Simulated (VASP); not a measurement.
# A vacancy on the O site in a supercell of HfO2, part 5 of 9

Wanted: what a vacancy on the O site costs in HfO2 and how the lattice relaxes round it. The start is a cell from a database of measured crystal structures.

VASP 6.6.1, plane waves and PAW; the level of theory is named at each step.

So far. Step 2 (Relaxing the host crystal): The run ended after 13 ionic steps, 0.069 eV below its first step, once forces and stress met EDIFFG = -0.03. Step 4 (The perfect supercell): The perfect cell has a gap of 4.11 eV on this mesh, with its valence-band top at 3.835 eV, and charged states follow.

## Step 5: Relaxing the atoms

This step: PBEsol, spin-polarised, with small moments to start from; plane waves and PAW (O) (VASP 6.6.1).

System of this step: O2. The cell holds 2 atoms: 2 O. Cell: a = 11.000 Å, b = 11.500 Å, c = 14.000 Å, α = 90.0°, β = 90.0°, γ = 90.0°. Vacuum lies along a, b and c.

The reference for O is the O2 molecule, relaxed in a box at the cutoff of the large cell.

File INCAR:

```
SYSTEM = O
PREC = Normal
ENCUT = 400
EDIFF = 1E-05
NELM = 120
ISMEAR = 0
SIGMA = 0.01
LREAL = Auto
ALGO = Fast
GGA = PS
NBANDS = 15
ISPIN = 2
MAGMOM = 1 1
LORBIT = 11
LWAVE = .FALSE.
LCHARG = .FALSE.
NCORE = 8
IBRION = 2
NSW = 20
ISIF = 2
EDIFFG = -0.03
POTIM = 0.4
MAXMIX = 40
ISYM = 0
```

File POSCAR:

```
O
1.0
   11.0000000000      0.0000000000      0.0000000000
    0.0000000000     11.5000000000      0.0000000000
    0.0000000000      0.0000000000     14.0000000000
O
2
Direct
    0.5000000000      0.5000000000      0.4567857100
    0.5000000000      0.5000000000      0.5432142900
```

File KPOINTS:

```
Automatic mesh
0
Gamma
1 1 1
0 0 0
```

Potentials, in the order of the species: O (PBE family, release 64).

Started as:

```bash
$ mpirun -np 8 vasp_gam
```

The program printed:

```text
[banner, memory and clock lines left out]
running    8 mpi-ranks, on    1 nodes
 distrk:  each k-point on    8 cores,    1 groups
 distr:  one band on    8 cores,    1 groups

 POSCAR found type information on POSCAR O
 POSCAR found :  1 types and       2 ions
 [... a notice as in an earlier step ...]

|                                                                             |
|               ----> ADVICE to this user running VASP <----                  |
|                                                                             |
|     You have a (more or less) 'small supercell' and for smaller cells       |
|     it is recommended to use the reciprocal-space projection scheme!        |
|     The real-space optimization is not efficient for small cells and it     |
|     is also less accurate ...                                               |
|     Therefore, set LREAL=.FALSE. in the INCAR file.                         |
|                                                                             |

 [... a notice as in an earlier step ...]

 LDA part: xc-table for (Slater+PW92), standard interpolation
 POSCAR, INCAR and KPOINTS ok, starting setup
 FFT: planning ... GRIDC
 FFT: planning ... GRID_SOFT
 FFT: planning ... GRID
 WAVECAR not read
 entering main loop
       N       E                     dE             d eps       ncg     rms          rms(c)
DAV:   1     0.135200423499E+03    0.13520E+03   -0.23873E+03    76   0.336E+02
DAV:   2     0.356628821777E+02   -0.99538E+02   -0.95670E+02   113   0.692E+01
DAV:   3    -0.789963185188E+01   -0.43563E+02   -0.42669E+02   112   0.720E+01
DAV:   4    -0.101600146055E+02   -0.22604E+01   -0.22564E+01    60   0.184E+01
DAV:   5    -0.102163770092E+02   -0.56362E-01   -0.56354E-01    96   0.258E+00    0.640E+00
RMM:   6    -0.985832157377E+01    0.35806E+00   -0.91792E-01    60   0.635E+00    0.309E+00
RMM:   7    -0.102204826924E+02   -0.36216E+00   -0.18781E-01    60   0.294E+00    0.156E+00
RMM:   8    -0.102247382056E+02   -0.42555E-02   -0.17609E-01    60   0.244E+00    0.390E-01
RMM:   9    -0.102373441979E+02   -0.12606E-01   -0.18042E-02    61   0.802E-01    0.235E-01
RMM:  10    -0.102390279709E+02   -0.16838E-02   -0.46345E-03    60   0.449E-01    0.940E-02
RMM:  11    -0.102392442936E+02   -0.21632E-03   -0.72362E-04    61   0.143E-01    0.324E-02
RMM:  12    -0.102393387860E+02   -0.94492E-04   -0.35432E-04    62   0.949E-02    0.219E-02
RMM:  13    -0.102394718852E+02   -0.13310E-03   -0.55899E-05    58   0.418E-02    0.626E-03
RMM:  14    -0.102395158116E+02   -0.43926E-04   -0.12495E-05    52   0.177E-02    0.378E-03
RMM:  15    -0.102396038099E+02   -0.87998E-04   -0.55518E-06    48   0.113E-02    0.252E-03
RMM:  16    -0.102396967684E+02   -0.92958E-04   -0.51367E-06    48   0.906E-03    0.212E-03
RMM:  17    -0.102397432825E+02   -0.46514E-04   -0.31440E-06    46   0.668E-03    0.153E-03
RMM:  18    -0.102397857434E+02   -0.42461E-04   -0.23708E-06    44   0.545E-03    0.103E-03
RMM:  19    -0.102398122647E+02   -0.26521E-04   -0.14633E-06    44   0.463E-03    0.583E-04
RMM:  20    -0.102398266233E+02   -0.14359E-04   -0.83432E-07    41   0.365E-03    0.537E-04
RMM:  21    -0.102398452508E+02   -0.18628E-04   -0.10323E-06    42   0.413E-03    0.391E-04
RMM:  22    -0.102398524147E+02   -0.71639E-05   -0.51680E-07    40   0.339E-03
   1 F= -.10239852E+02 E0= -.10239852E+02  d E =-.102399E+02  mag=     2.0000
 curvature:   0.00 expect dE= 0.000E+00 dE for cont linesearch  0.000E+00
 trial: gam= 0.00000 g(F)=  0.167E+00 g(S)=  0.000E+00 ort = 0.000E+00 (trialstep = 0.100E+01)
 search vector abs. value=  0.167E+00
 bond charge predicted
       N       E                     dE             d eps       ncg     rms          rms(c)
DAV:   1    -0.995699027918E+01    0.28285E+00   -0.39320E+01    88   0.407E+01    0.240E+00
RMM:   2    -0.991536239200E+01    0.41628E-01   -0.46766E-01    60   0.493E+00    0.854E-01
RMM:   3    -0.997259679908E+01   -0.57234E-01   -0.12569E-01    60   0.226E+00    0.537E-01
RMM:   4    -0.997419578769E+01   -0.15990E-02   -0.12205E-02    60   0.737E-01    0.193E-01
RMM:   5    -0.997704968144E+01   -0.28539E-02   -0.89344E-03    60   0.528E-01    0.101E-01
RMM:   6    -0.997846569320E+01   -0.14160E-02   -0.63658E-04    60   0.157E-01    0.510E-02
RMM:   7    -0.997935501320E+01   -0.88932E-03   -0.43999E-04    60   0.129E-01    0.123E-02
RMM:   8    -0.997952911645E+01   -0.17410E-03   -0.32777E-05    57   0.357E-02    0.735E-03
RMM:   9    -0.997961525223E+01   -0.86136E-04   -0.87259E-06    48   0.147E-02    0.417E-03
RMM:  10    -0.997967957398E+01   -0.64322E-04   -0.63744E-06    48   0.123E-02    0.180E-03
RMM:  11    -0.997970855279E+01   -0.28979E-04   -0.17211E-06    46   0.597E-03    0.119E-03
RMM:  12    -0.997972642358E+01   -0.17871E-04   -0.13433E-06    45   0.489E-03    0.620E-04
RMM:  13    -0.997973956370E+01   -0.13140E-04   -0.10918E-06    46   0.476E-03    0.976E-04
RMM:  14    -0.997974533184E+01   -0.57681E-05   -0.30509E-07    39   0.292E-03
   2 F= -.99797453E+01 E0= -.99797453E+01  d E =0.260107E+00  mag=     2.0000
[...]
3 F= -.10252931E+02 E0= -.10252931E+02  d E =-.130784E-01  mag=     2.0000
 curvature:  -0.11 expect dE=-0.196E-04 dE for cont linesearch -0.196E-04
 ZBRENT: interpolating
 opt :   0.1597  next Energy=   -10.252945 (dE=-0.131E-01)
 bond charge predicted
       N       E                     dE             d eps       ncg     rms          rms(c)
DAV:   1    -0.102529659082E+02   -0.40087E-04   -0.11075E-03    74   0.224E-01    0.127E-02
RMM:   2    -0.102529831364E+02   -0.17228E-04   -0.33773E-05    53   0.363E-02    0.470E-03
RMM:   3    -0.102529859602E+02   -0.28238E-05   -0.35123E-06    48   0.116E-02
   4 F= -.10252986E+02 E0= -.10252986E+02  d E =-.131335E-01  mag=     2.0000
 curvature:  -0.08 expect dE=-0.101E-05 dE for cont linesearch -0.101E-05
 trial: gam=-0.00864 g(F)=  0.127E-04 g(S)=  0.000E+00 ort = 0.146E-02 (trialstep = 0.832E+00)
 search vector abs. value=  0.107E-08
 reached required accuracy - stopping structural energy minimisation
```

Run time: 22 s. Hardware: 8 MPI ranks of AMD EPYC 7R13 (Zen 3), shared host; peak memory 1.4 GiB.

OUTCAR, selected parts (step 5):

```text
   k-points           NKPTS =      1   k-points in BZ     NKDIM =      1   number of bands    NBANDS=     15

   ENCUT  =  400.0 eV  29.40 Ry    5.42 a.u.  17.94 18.75 22.83*2*pi/ulx,y,z

   NELECT =      12.0000    total number of electrons

 E-fermi :  -6.7884

 spin component 1
 k-point     1 :       0.0000    0.0000    0.0000
  band No.  band energies     occupation
    ...
      3     -13.4558      1.00000
      4     -13.3150      1.00000
      5     -13.3134      1.00000
      6      -6.8513      1.00000
      7      -6.8495      1.00000
      8      -0.2400      0.00000
      9       0.4699      0.00000
     10       0.5645      0.00000
     11       0.8861      0.00000
     12       0.9751      0.00000
    ...

 spin component 2
 k-point     1 :       0.0000    0.0000    0.0000
  band No.  band energies     occupation
      1     -31.3501      1.00000
      2     -18.6815      1.00000
      3     -12.4011      1.00000
      4     -11.4960      1.00000
      5     -11.4951      1.00000
      6      -4.6183      0.00000
      7      -4.6173      0.00000
      8      -0.1526      0.00000
      9       0.5833      0.00000
     10       0.5991      0.00000
    ...

  Total       -1.5895029     -1.5512331     -1.1991483      0.0000063     -0.0000015     -0.0000051
  in kB       -1.4379817     -1.4033600     -1.0848381      0.0000057     -0.0000013     -0.0000047
  external PRESSURE =      -1.3087266 kB  Pullay stress =       0.0000000 kB

 POSITION                                       TOTAL-FORCE (eV/Angst)
 -----------------------------------------------------------------------------------
      5.50000      5.75000      6.38593         0.000006     -0.000001     -0.012825
      5.50000      5.75000      7.61407        -0.000006      0.000001      0.012825
 -----------------------------------------------------------------------------------
    total drift:                                0.000034     -0.000051     -0.000088

  FREE ENERGIE OF THE ION-ELECTRON SYSTEM (eV)
  ---------------------------------------------------
  free  energy   TOTEN  =       -10.2529859602 eV

  energy  without entropy=      -10.2529859602  energy(sigma->0) =      -10.25298596

 magnetization (x)
# of ion       s       p       d       tot
------------------------------------------
    1        0.009   0.804   0.000   0.813
    2        0.009   0.804   0.000   0.813
--------------------------------------------------
tot          0.018   1.608   0.000   1.626

[... 1 part as in an earlier step ...]

[... 7 further parts left out ...]
```

CONTCAR:

```
O
   1.00000000000000
    11.0000000000000000    0.0000000000000000    0.0000000000000000
     0.0000000000000000   11.5000000000000000    0.0000000000000000
     0.0000000000000000    0.0000000000000000   14.0000000000000000
  O
     2
Direct
     0.5000000092783875    0.4999999939663580    0.4561381333184061
     0.4999999907216126    0.5000000060336420    0.5438618666815939
```

The steps of the relaxation:

| step | energy less that of the first step (eV) | largest force (eV/Å) |
| --- | --- | --- |
| 1 | 0.0000 | 1.4710 |
| 2 | 0.2601 | 5.1245 |
| 3 | -0.0131 | 0.0479 |
| 4 | -0.0131 | 0.0128 |

Final coordinates:

```cif
data_structure
_symmetry_space_group_name_H-M 'P 1'
_symmetry_Int_Tables_number 1
_cell_length_a 11.0000
_cell_length_b 11.5000
_cell_length_c 14.0000
_cell_angle_alpha 90.000
_cell_angle_beta 90.000
_cell_angle_gamma 90.000
_cell_volume 1771.00
loop_
_atom_site_label
_atom_site_type_symbol
_atom_site_fract_x
_atom_site_fract_y
_atom_site_fract_z
_atom_site_occupancy
O1 O 0.50000 0.50000 0.45614 1
O2 O 0.50000 0.50000 0.54386 1
```

Numbers from this step:

```yaml
electronic_cycles: 47
electrons: 12
free_energy_toten: -10.25 eV
moment_of_the_cell_from_the_last_line_of_the_log: 2 μB
gap_between_the_highest_filled_and_lowest_empty_level: 2.231 eV
```

Spin moment in the PAW sphere by atom:

| atom | spin moment in the PAW sphere (μB) |
| --- | --- |
| O1 | 0.813 |
| O2 | 0.813 |

The run ended after 4 ionic steps, 0.013 eV below its first step, once the forces on the free atoms met EDIFFG = -0.03.

Energy at zero smearing: -10.25299 eV.

## Step 6: Reference Hf

This step: PBEsol; plane waves and PAW (Hf) (VASP 6.6.1).

System of this step: Hf. It takes space group P6_3/mmc (No. 194, hexagonal). Conventional cell: a = 3.200 Å, b = 3.200 Å, c = 5.062 Å, α = 90.00°, β = 90.00°, γ = 120.00°. Nearest to Hf lie 12 Hf at 3.13 to 3.20 Å.

Hf is not exchanged here; its energy serves the host's formation enthalpy.

File INCAR:

```
SYSTEM = Hf
PREC = Normal
ENCUT = 400
EDIFF = 1E-05
NELM = 120
ISMEAR = 1
SIGMA = 0.1
LREAL = Auto
ALGO = Fast
GGA = PS
NBANDS = 10
LASPH = .TRUE.
LORBIT = 11
LWAVE = .FALSE.
LCHARG = .FALSE.
KPAR = 8
IBRION = 2
NSW = 25
ISIF = 3
EDIFFG = -0.02
POTIM = 0.4
```

File POSCAR:

```
Hf
1.0
    3.2000000000      0.0000000000      0.0000000000
   -1.6000000000      2.7712812921      0.0000000000
    0.0000000000      0.0000000000      5.0624000000
Hf
2
Direct
    0.0000000000      0.0000000000      0.0000000000
    0.3333333333      0.6666666667      0.5000000000
```

File KPOINTS:

```
Automatic mesh
0
Gamma
10 10 5
0 0 0
```

Potentials, in the order of the species: Hf (PBE family, release 64).

Started as:

```bash
$ mpirun -np 8 vasp_std
```

The program printed:

```text
[banner, memory and clock lines left out]
running    8 mpi-ranks, on    1 nodes
 distrk:  each k-point on    1 cores,    8 groups
 distr:  one band on    1 cores,    1 groups

 POSCAR found type information on POSCAR Hf
 POSCAR found :  1 types and       2 ions
 [... a notice as in an earlier step ...]

 [... a notice as in an earlier step ...]

 [... a notice as in an earlier step ...]

 LDA part: xc-table for (Slater+PW92), standard interpolation
 POSCAR, INCAR and KPOINTS ok, starting setup
 FFT: planning ... GRIDC
 FFT: planning ... GRID_SOFT
 FFT: planning ... GRID
 WAVECAR not read
 entering main loop
       N       E                     dE             d eps       ncg     rms          rms(c)
DAV:   1    -0.503610364591E+01   -0.50361E+01   -0.25088E+03   840   0.496E+02
DAV:   2    -0.213316836993E+02   -0.16296E+02   -0.15788E+02  1358   0.714E+01
DAV:   3    -0.218701411658E+02   -0.53846E+00   -0.53264E+00  1214   0.113E+01
DAV:   4    -0.218743739918E+02   -0.42328E-02   -0.42299E-02  1284   0.103E+00
DAV:   5    -0.218743847719E+02   -0.10780E-04   -0.10778E-04  1186   0.475E-02    0.127E+01
RMM:   6    -0.213289243405E+02    0.54546E+00   -0.22051E-01   840   0.263E+00    0.654E+00
RMM:   7    -0.210428088342E+02    0.28612E+00   -0.54076E-01   847   0.384E+00    0.797E-01
RMM:   8    -0.210462375662E+02   -0.34287E-02   -0.46404E-02   841   0.115E+00    0.405E-01
RMM:   9    -0.210469228148E+02   -0.68525E-03   -0.19489E-02   855   0.696E-01    0.140E-01
RMM:  10    -0.210473265373E+02   -0.40372E-03   -0.30110E-03   840   0.273E-01    0.170E-01
RMM:  11    -0.210473269119E+02   -0.37457E-06   -0.15360E-03   881   0.163E-01    0.247E-02
RMM:  12    -0.210473481100E+02   -0.21198E-04   -0.21101E-04   841   0.561E-02    0.143E-02
RMM:  13    -0.210473528648E+02   -0.47548E-05   -0.53296E-05   735   0.301E-02
   1 F= -.21047353E+02 E0= -.21047559E+02  d E =-.210474E+02
 curvature:   0.00 expect dE= 0.000E+00 dE for cont linesearch  0.000E+00
 trial: gam= 0.00000 g(F)=  0.647E-48 g(S)=  0.128E+00 ort = 0.000E+00 (trialstep = 0.100E+01)
 search vector abs. value=  0.128E+00
 bond charge predicted
       N       E                     dE             d eps       ncg     rms          rms(c)
DAV:   1    -0.210721382383E+02   -0.24790E-01   -0.19743E+00   844   0.104E+01    0.263E+00
RMM:   2    -0.210643709488E+02    0.77673E-02   -0.78350E-03   840   0.673E-01    0.145E+00
RMM:   3    -0.210601478368E+02    0.42231E-02   -0.51034E-03   840   0.374E-01    0.241E-02
RMM:   4    -0.210601987483E+02   -0.50911E-04   -0.44186E-04   848   0.121E-01    0.166E-02
RMM:   5    -0.210602133580E+02   -0.14610E-04   -0.94363E-05   814   0.442E-02    0.131E-02
RMM:   6    -0.210602155144E+02   -0.21564E-05   -0.15601E-05   653   0.192E-02
   2 F= -.21060216E+02 E0= -.21060496E+02  d E =-.128626E-01
[...]
3 F= -.21084068E+02 E0= -.21084131E+02  d E =-.367151E-01
 curvature:  -0.26 expect dE=-0.303E-04 dE for cont linesearch -0.207E-04
 ZBRENT: interpolating
 opt :   0.5501  next Energy=   -21.084089 (dE=-0.367E-01)
 bond charge predicted
       N       E                     dE             d eps       ncg     rms          rms(c)
DAV:   1    -0.210841018643E+02   -0.36904E-04   -0.38494E-04  1090   0.140E-01    0.411E-02
RMM:   2    -0.210840994928E+02    0.23715E-05   -0.21148E-06   487   0.969E-03
   4 F= -.21084099E+02 E0= -.21084159E+02  d E =-.367466E-01
 curvature:  -0.28 expect dE=-0.121E-04 dE for cont linesearch -0.252E-05
 trial: gam= 0.00000 g(F)=  0.107E-47 g(S)=  0.441E-04 ort =-0.108E-02 (trialstep = 0.910E+00)
 search vector abs. value=  0.441E-04
 reached required accuracy - stopping structural energy minimisation
```

It took 6.8 s on 8 MPI ranks; peak memory 0.85 GiB.

OUTCAR, selected parts (step 6):

```text
   k-points           NKPTS =     42   k-points in BZ     NKDIM =     42   number of bands    NBANDS=     10

   ENCUT  =  400.0 eV  29.40 Ry    5.42 a.u.   5.22  5.22  8.26*2*pi/ulx,y,z

   NELECT =       8.0000    total number of electrons

 E-fermi :   5.3787

 k-point     1 :       0.0000    0.0000    0.0000
  band No.  band energies     occupation
      1      -2.1141      2.00000
      2       1.5729      2.00000
      3       6.2602     -0.00000
      4       6.5949     -0.00000
      5       6.5949     -0.00000
      6       6.9226     -0.00000
      7       7.4730      0.00000
    ...

  Total        0.0310910      0.0310910     -0.0187643     -0.0000000      0.0000000      0.0000000
  in kB        1.1636537      1.1636537     -0.7022992     -0.0000000      0.0000000      0.0000000
  external PRESSURE =       0.5416694 kB  Pullay stress =       0.0000000 kB

 POSITION                                       TOTAL-FORCE (eV/Angst)
 -----------------------------------------------------------------------------------
      0.00000      0.00000      0.00000         0.000000      0.000000      0.000000
     -0.00000      1.82007      2.48694        -0.000000      0.000000     -0.000000
 -----------------------------------------------------------------------------------
    total drift:                                0.000000     -0.000000     -0.000000

  FREE ENERGIE OF THE ION-ELECTRON SYSTEM (eV)
  ---------------------------------------------------
  free  energy   TOTEN  =       -21.0840994928 eV

  energy  without entropy=      -21.0842772056  energy(sigma->0) =      -21.08415873

[... 1 part as in an earlier step ...]

[... 15 further parts left out ...]
```

CONTCAR:

```
Hf
   1.00000000000000
     3.1524483419709002   -0.0000000000000000   -0.0000000000000000
    -1.5762241709854501    2.7301003482551840   -0.0000000000000000
    -0.0000000000000000    0.0000000000000000    4.9738715125201196
  Hf
     2
Direct
     0.0000000000000000    0.0000000000000000    0.0000000000000000
     0.3333333332999970    0.6666666667000030    0.5000000000000000
```

The k-mesh is coarse for a metal. The run keeps the 24 symmetry operations of its start, so it cannot find a distortion of lower symmetry.

Relaxation path:

| step | energy less that of the first step (eV) | largest force (eV/Å) | pressure (GPa) | volume (Å³) |
| --- | --- | --- | --- | --- |
| 1 | 0.0000 | 0.0000 | -5.29 | 44.89 |
| 2 | -0.0129 | 0.0000 | 5.11 | 41.15 |
| 3 | -0.0367 | 0.0000 | 0.14 | 42.76 |
| 4 | -0.0367 | 0.0000 | 0.05 | 42.81 |

| conventional cell, symmetrised | before | after | change |
| --- | --- | --- | --- |
| a (Å) | 3.200 | 3.152 | -1.5 % |
| b (Å) | 3.200 | 3.152 | -1.5 % |
| c (Å) | 5.062 | 4.974 | -1.7 % |
| volume (Å³/atom) | 22.45 | 21.40 | -4.6 % |

Final coordinates:

```xyz
2
Lattice="3.1524 0.0000 0.0000 -1.5762 2.7301 0.0000 0.0000 0.0000 4.9739" Properties=species:S:1:pos:R:3 pbc="T T T"
Hf    0.0000    0.0000    0.0000
Hf    0.0000    1.8201    2.4869
```

This step gave:

- electronic cycles: 26
- electrons: 8
- free energy (TOTEN): -21.08 eV
- energy at zero smearing: -21.08 eV
- Fermi energy: 5.379 eV
- metallic: yes

The run ended after 4 ionic steps, 0.037 eV below its first step, once forces and stress met EDIFFG = -0.02.

Energy at zero smearing: -21.08416 eV.

(Continued in part 6 of 9.)

[Lines on the potential files, build, host, timing and source positions are cut from VASP's logs without a mark.]

[Logs are printed without paths, hosts, clocks, repeated set-up lines and the standing remarks that a program may print on its own settings, such as how far it seeks lower states.]

[Hosts, paths, dates, database ids (printed as entryN), source tags and the programs' standing remarks are cut or masked in the printed files.]

[Runs that stopped without an error message from VASP are left out.]

[In band tables of VASP the shares of atoms and orbitals are scaled to a sum of 1 inside the atoms' spheres.]
